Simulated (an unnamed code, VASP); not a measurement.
**MoSe2 in two plane-wave programs**

Wanted: the spread between two codes on one cell, functional and k mesh. Of the first pair: The structure shown is the start of the unnamed-code relaxation below; VASP solves that cell, so the two are compared at the walk's first step.

Method: plane waves, with VASP 6.6.1 beside it; PBE, in the unnamed code.

## Step 1: The structure

The cell holds 3 atoms: 1 Mo and 2 Se. Cell: a = 3.394 Å, b = 3.394 Å, c = 30.419 Å, α = 90.0°, β = 90.0°, γ = 60.0°. Vacuum lies along c. The height across the vacuum is the one that the program set for its solve, not the one typed.

As a file:

```cif
data_structure
_symmetry_space_group_name_H-M 'P 1'
_symmetry_Int_Tables_number 1
_cell_length_a 3.3944
_cell_length_b 3.3944
_cell_length_c 30.4194
_cell_angle_alpha 90.000
_cell_angle_beta 90.000
_cell_angle_gamma 60.000
_cell_volume 303.53
loop_
_atom_site_label
_atom_site_type_symbol
_atom_site_fract_x
_atom_site_fract_y
_atom_site_fract_z
_atom_site_occupancy
Mo1 Mo 0.66667 0.66667 0.31374 1
Se2 Se 0.00000 0.00000 0.25923 1
Se3 Se 0.00000 0.00000 0.36804 1
```

## Step 2: unnamed code: relaxation, PBE

The unnamed code runs on its default PAW (the set named soft_2) files.

The two programs are compared at the cell with which this relaxation starts, whose forces are those of its first step.

input.yaml reads:

```yaml
crystal:
  lattice:
    - [3.3943956057, 0.0, 0.0]
    - [1.6971978029, 2.939632825, 0.0]
    - [0.0, 0.0, 19.08115]
  atoms:
    - { symbol: Mo, position: [0.6666666667, 0.6666666667, 0.5001731] }
    - { symbol: Se, position: [0.0, 0.0, 0.41327313] }
    - { symbol: Se, position: [0.0, 0.0, 0.58672687] }
  periodic: [true, true, false]
kpoints:
  mp_grid: { grid: [8, 8, 1] }
scf:
  occupations: { method: fermi_dirac, width: 0.05 }
hamiltonian:
  xc: pbe
output:
  forces: true
  stress: true
relax:
  f_tol: 0.02
  max_steps: 50
  cell: {}
```

Command:

```
$ dft run input.yaml --threads 4 --pin off --max-ram 8192MiB --backend cpu --events-out ev --progress --plain --runs-dir out
```

Numbers of over 12 decimals in the logs are rounded to 6 here.

What it wrote:

```text
Warning: crystal.periodic: the lattice vector that does not repeat stood 0.000° off the slab's normal, 19.081 Å along it as the deck builds it. The run solves the slab on a vector along the normal, 30.419 Å long, with every atom where it was (on the deck's vector they left 15.77 Å outside them, and the widest stretch free of ions among them is 1.66 Å). A fractional position that the run reports is one of the run's ce [...]
crystal.periodic: the lattice vector that does not repeat stood 0.000° off the slab's normal, 19.081 Å along it as the deck builds it. The run solves the slab on a vector along the normal, 30.419 Å long, with every atom where it was (on the deck's vector they left 15.77 Å outside them, and the widest stretch free of ions among them is 1.66 Å). A fractional position that the run reports is one of the run's cell, which [...]
Engine: dft, x86_64-unknown-linux-gnu
Pseudopotentials: kind: paw
Pseudopotential: Mo, paw, valence charge 14, recommended cutoff 420 eV (normal), Mo.paw
Pseudopotential: Se, paw, valence charge 16, recommended cutoff 420 eV (normal), Se.paw
Functional definition: PBE
  parameter kappa = 0.804
  parameter beta = 0.066725
  exchange = pbe_x(kappa = kappa, mu = beta*pi^2/3)
  correlation = pbe_c(beta = beta)
Crystal: 3 atoms, lattice volume = 303.533 Å³
Basis set: ecut = 420 eV, 5957 PW (Γ), exchange–correlation on 48×48×432 points (8 copies of the dense FFT grid, shifted against one another)
Bands: 28, of which v1, the nominal top of the filled ones, is band 23 counted from 1 (22 counted from 0)
Symmetry: 6 space group operations
Space group: P3m1 (ITA 156), of the structure as read, at distance tolerance 6.7e-5 Å
k-points: 10 of 64 (time reversal used)
Non-local potential: Mo, projectors of the file, l = 0: 3, l = 1: 2, l = 2: 2, l = 3: 1
Non-local potential: Se, projectors of the file, l = 0: 2, l = 1: 2, l = 2: 3, l = 3: 1
PAW form: soft (Blöchl's): semilocal exchange-correlation on the pseudo side does not see the compensation charge
PAW one-centre angular grid: Mo, 590 points (default); XC on 64 Gauss nodes
PAW one-centre angular grid: Se, 590 points (default); XC on 64 Gauss nodes
Initial density: superposition of atomic densities (neutral atoms: chi_scale 0, normalization atom), corrected by the library's trained network
Initial wavefunctions: pseudopotential atomic-orbital guess
Functional: x = pbe(κ = 0.804, μ = 0.219515), c = pbe(β = 0.066725)
SCF iter   1: F=—  HF=-15896.181258 eV  |F-HF|=—  |Δ(HF+E_count)|=         —  Δρ=2.14e-3  dr2=5.47e-3  ethr=1.77e-3  ⟨swp⟩=13.5  Hψ=1828  notcnv=0
preconditioner: auto → Resta (q_TF=auto, 1.992 Å⁻¹)  ε∞=2.3  [insulator: Δε(μ)=1.456 eV  Ē_g=8.079 eV  σ=0.050 eV  W_gap=1.00  n_scr=18 (ndim 8)  ℏωp=9.0 eV  f_vac=0.768  D(μ)=0.00/eV (n_scr^D=0)  ε∞_Penn≈2.3  vacuum switching on, ρ_ref=4.7e-3 e/Å³]
[...]
SCF iter   2: F=—  HF=-15896.226464 eV  |F-HF|=—  |Δ(HF+E_count)|=   3.24e-4  Δρ=2.81e-4  dr2=4.18e-4  ethr=3.12e-6  ⟨swp⟩=3.0  Hψ=428  notcnv=0
SCF iter   3: F=—  HF=-15896.226535 eV  |F-HF|=—  |Δ(HF+E_count)|=   7.18e-5  Δρ=2.22e-4  dr2=1.19e-3  ethr=9.09e-7  ⟨swp⟩=3.4  Hψ=473  notcnv=0  recentre
SCF iter   4: F=—  HF=-15896.226439 eV  |F-HF|=—  |Δ(HF+E_count)|=   9.63e-5  Δρ=8.68e-5  dr2=2.59e-5  ethr=9.09e-7  ⟨swp⟩=2.7  Hψ=349  notcnv=0
SCF iter   5: F=—  HF=-15896.226429 eV  |F-HF|=—  |Δ(HF+E_count)|=   1.03e-5  Δρ=7.12e-5  dr2=4.40e-5  ethr=5.62e-8  ⟨swp⟩=3.5  Hψ=548  notcnv=0
SCF iter   6: F=—  HF=-15896.226424 eV  |F-HF|=—  |Δ(HF+E_count)|=   5.17e-6  Δρ=1.05e-5  dr2=5.59e-7  ethr=5.62e-8  ⟨swp⟩=2.7  Hψ=345  notcnv=0
SCF iter   7: F=-15896.226424 eV  HF=-15896.226424 eV  |F-HF|=5.55e-8  |Δ(HF+E_count)|=   1.10e-8  Δρ=3.26e-6  dr2=3.32e-8  ethr=6.52e-10  ⟨swp⟩=7.1  Hψ=1249  notcnv=0
SCF 3 converged in 7 iterations: F = -15896.226424 eV  dr2 = 3.32e-8
relax step   3: F+E_penalty+E_count = -15896.22642380 eV  Δ(F+E_penalty+E_count) = -3.279e-3 eV  max|allowed force component| = 8.882e-2 eV/Å  Δτ_max = 0.0169 Å  P = +0.045 N/m  Ω = 290.755 Å³  energy of the carried Pulay correction = +3.286e-4 eV  fix = [c, alpha, beta]  reactions: c +0.000 N/m  (7 SCF iters, dr2 threshold 3.00e-7 eV, accepted)
[...]
relax step   4: F+E_penalty+E_count = -15896.22676617 eV  Δ(F+E_penalty+E_count) = -3.424e-4 eV  max|allowed force component| = 2.374e-2 eV/Å  Δτ_max = 0.0068 Å  P = -0.081 N/m  Ω = 290.511 Å³  energy of the carried Pulay correction = +3.350e-4 eV  fix = [c, alpha, beta]  reactions: c -0.000 N/m  (7 SCF iters, dr2 threshold 3.00e-7 eV, accepted)
[...]
relax step   5: F+E_penalty+E_count = -15896.22681016 eV  Δ(F+E_penalty+E_count) = -4.399e-5 eV  max|allowed force component| = 3.214e-4 eV/Å  Δτ_max = 0.0011 Å  P = -0.000 N/m  Ω = 290.355 Å³  energy of the carried Pulay correction = +3.391e-4 eV  fix = [c, alpha, beta]  reactions: c -0.000 N/m  (4 SCF iters, dr2 threshold 3.52e-8 eV, accepted)
[...]
relax step   6: F+E_penalty+E_count = -15896.22644760 eV  Δ(F+E_penalty+E_count) = +3.626e-4 eV  max|allowed force component| = 3.290e-4 eV/Å  Δτ_max = 0.0000 Å  P = +0.001 N/m  Ω = 290.355 Å³  fix = [c, alpha, beta]  reactions: c +0.000 N/m  stress off target by 8.44e-4 N/m on what of the cell is left free  SCF on the basis re-selected at this cell (its energy is not comparable with the rows above)  (8 SCF iters)
basis re-selected at this cell: Δ(F+E_penalty+E_count) = +3.626e-4 eV, ΔP = +0.001 N/m vs the last step (what re-selecting the basis moved, of the pressure what is left beyond the Pulay correction that the steps carried, after the strain that the cell walked since its last selection, with what the two solves' SCF thresholds leave and, on support functions, any second-order correction that the steps lacked; it is no m [...]
SCF converged after 8 iterations
Free energy (F): -15896.226448 eV
Harris-Foulkes:  -15896.226448 eV  (|F-HF|=4.37e-11)
Internal energy: -15896.226448 eV  (E = F + TS)
E sigma→0 (E₀):  -15896.226448 eV
Entropy (-TS):   -0.000000 eV (-0.000 meV/atom)
Fermi energy:    -4.585997 eV
--- Per-component energies (eV) ---
  E_band       = -1611.344131
  E_kinetic    = 678.047623
  E_local      = -124055.469566  (includes V_loc(G=0)·N_el)
  E_nonlocal   = -1047.949058
  E_hartree    = 61473.166035
  E_xc         = -392.171913
  E_vxc        = -425.729395  (∫ρ·V_xc dr)
  E_paw        = -7024.175823  (= ΣΔE_a)
  E_vpaw       = 293.425115  (= ΣTr[D̂ρ^β])
  E_aug_tail   = -0.001127  (compensation charges beyond the density's cutoff)
  E_ewald      = 54472.327382
  E_smearing   = -0.000000  (= −TS)
  E_closure    = -0.000000  (closes the sum)
  Σ components = -15896.226448   (vs F -15896.226448, Δ=0.00e0)
--- Forces (eV/Å), atoms counted from 1 ---
  atom   1  Mo     0.00000000     0.00000000    -0.00032914
  atom   2  Se     0.00000000    -0.00000000     0.00023447
  atom   3  Se     0.00000000    -0.00000000     0.00009439
  max |Σ_I F_I| component: 2.69e-7 eV/Å
--- 2D stress c σ (N/m, compression-positive) ---
        0.000844       0.000000       0.000000
        0.000000       0.000844      -0.000000
        0.000000      -0.000000       0.000000
  P = ½ c Tr σ = 0.0008 N/m
--- Relaxed structure (5 steps of the walk, 5 accepted, 1 SCFs on fresh bases) ---
  F+E_penalty+E_count = -15896.22644760 eV   max|allowed force component| = 3.290e-4 eV/Å   (the final SCF, on the basis selected at the relaxed cell)
  cell:  # Å, volume = 290.3554 Å³
    - [3.319895, -2.8233852035741556e-11, 0]
    - [1.659948, 2.875114, 0]
    - [0, 0, 30.419393662002]
  atoms:
    - { symbol: Mo, position: [0.666667, 0.666667, 0.313671] }
    - { symbol: Se, position: [2.4426977720257935e-17, 2.4916267817919878e-17, 0.258808] }
    - { symbol: Se, position: [2.4957689337769555e-17, 2.4385556200408262e-17, 0.368534] }
```

Elapsed: 3.9 s, on 4 threads of AMD EPYC 9R45 (Zen 5), shared host; peak memory 0.64 GiB.

## Step 3: VASP: single point, PBE, start cell, pair 1

The same cell, functional, mesh and smearing now go to VASP, with its own data sets.

Lines of VASP's logs that name or quote its potential files are left out.

INCAR reads:

```
SYSTEM = MoSe2
PREC = Accurate
ENCUT = 400
EDIFF = 1E-06
NELM = 120
ISMEAR = -1
SIGMA = 0.05
LREAL = .FALSE.
ALGO = Normal
GGA = PE
NBANDS = 19
LASPH = .TRUE.
LORBIT = 11
LWAVE = .FALSE.
LCHARG = .FALSE.
ISIF = 2
LDIPOL = .TRUE.
IDIPOL = 3
DIPOL = 0.5 0.5 0.314
LVHAR = .TRUE.
GGA_COMPAT = .FALSE.
EFERMI = MIDGAP
NELMDL = -8
```

POSCAR reads:

```
MoSe2
1.0
    3.3943960000      0.0000000000      0.0000000000
    1.6971980000      2.9396330000      0.0000000000
    0.0000000000      0.0000000000     30.4193940000
Mo Se
1 2
Direct
    0.6666667234      0.6666665533      0.3137431995
    0.0000000000      0.0000000000      0.2592335337
    0.0000000000      0.0000000000      0.3680357012
```

KPOINTS reads:

```
Automatic mesh
0
Gamma
8 8 1
0 0 0
```

The projector-augmented-wave data sets are Mo_sv and Se (PBE family, release 64).

Command:

```
$ mpirun -np 1 vasp_std
```

What it wrote:

```text
[banner, memory and clock lines left out]
running    1 mpi-ranks, on    1 nodes
 distrk:  each k-point on    1 cores,    1 groups
 distr:  one band on    1 cores,    1 groups

 POSCAR found type information on POSCAR MoSe
 POSCAR found :  2 types and       3 ions
 LDA part: xc-table for (Slater+PW92), standard interpolation
 POSCAR, INCAR and KPOINTS ok, starting setup
 FFT: planning ... GRIDC
 FFT: planning ... GRID_SOFT
 FFT: planning ... GRID
 WAVECAR not read
 entering main loop
       N       E                     dE             d eps       ncg     rms          rms(c)
DAV:   1     0.130651986952E+03    0.13065E+03   -0.11313E+04   540   0.815E+02
DAV:   2    -0.881624426262E+01   -0.13947E+03   -0.13765E+03   534   0.189E+02
DAV:   3    -0.209276173871E+02   -0.12111E+02   -0.12056E+02   514   0.510E+01
DAV:   4    -0.210778641353E+02   -0.15025E+00   -0.14954E+00   478   0.612E+00
DAV:   5    -0.210798011431E+02   -0.19370E-02   -0.19364E-02   491   0.720E-01
DAV:   6    -0.210798381670E+02   -0.37024E-04   -0.37022E-04   487   0.955E-02
DAV:   7    -0.210798392412E+02   -0.10742E-05   -0.10740E-05   494   0.148E-02
DAV:   8    -0.210798392767E+02   -0.35473E-07   -0.35558E-07   431   0.259E-03    0.158E+01
DAV:   9    -0.204519760005E+02    0.62786E+00   -0.11271E+01   394   0.184E+01    0.526E+00
DAV:  10    -0.202062385267E+02    0.24574E+00   -0.71096E+00   404   0.138E+01    0.470E+00
DAV:  11    -0.199540665804E+02    0.25217E+00   -0.12058E+00   407   0.611E+00    0.917E-01
DAV:  12    -0.199525452695E+02    0.15213E-02   -0.56390E-02   468   0.139E+00    0.645E-01
DAV:  13    -0.199496121250E+02    0.29331E-02   -0.14080E-02   452   0.719E-01    0.122E-01
DAV:  14    -0.199490876024E+02    0.52452E-03   -0.54702E-04   486   0.145E-01    0.475E-02
[...]
DAV:  19    -0.199492704751E+02   -0.83123E-04   -0.51411E-06   468   0.797E-03    0.223E-03
DAV:  20    -0.199493046917E+02   -0.34217E-04   -0.75347E-07   390   0.375E-03    0.203E-03
DAV:  21    -0.199493375934E+02   -0.32902E-04   -0.12126E-06   391   0.334E-03    0.141E-03
DAV:  22    -0.199493465189E+02   -0.89256E-05   -0.43292E-07   390   0.233E-03    0.559E-04
DAV:  23    -0.199493536629E+02   -0.71440E-05   -0.22341E-07   319   0.157E-03    0.641E-04
DAV:  24    -0.199493574811E+02   -0.38182E-05   -0.10651E-07   349   0.936E-04    0.241E-04
DAV:  25    -0.199493589794E+02   -0.14983E-05   -0.19942E-08   261   0.516E-04    0.178E-04
DAV:  26    -0.199493597061E+02   -0.72675E-06   -0.81704E-09   261   0.271E-04
   1 F= -.19949360E+02 E0= -.19949360E+02  d E =-.119614E-06
```

(Continued in part 2 of 2.)

[Lines on the potential files, build, host, timing and source positions are cut from VASP's logs without a mark.]

[Logs are printed without paths, hosts, clocks, repeated set-up lines and the standing remarks that a program may print on its own settings, such as how far it seeks lower states.]

[Hosts, paths, dates, database ids (printed as entryN), source tags and the programs' standing remarks are cut or masked in the printed files.]

[VASP runs that did not converge can be left out without a line of their own.]
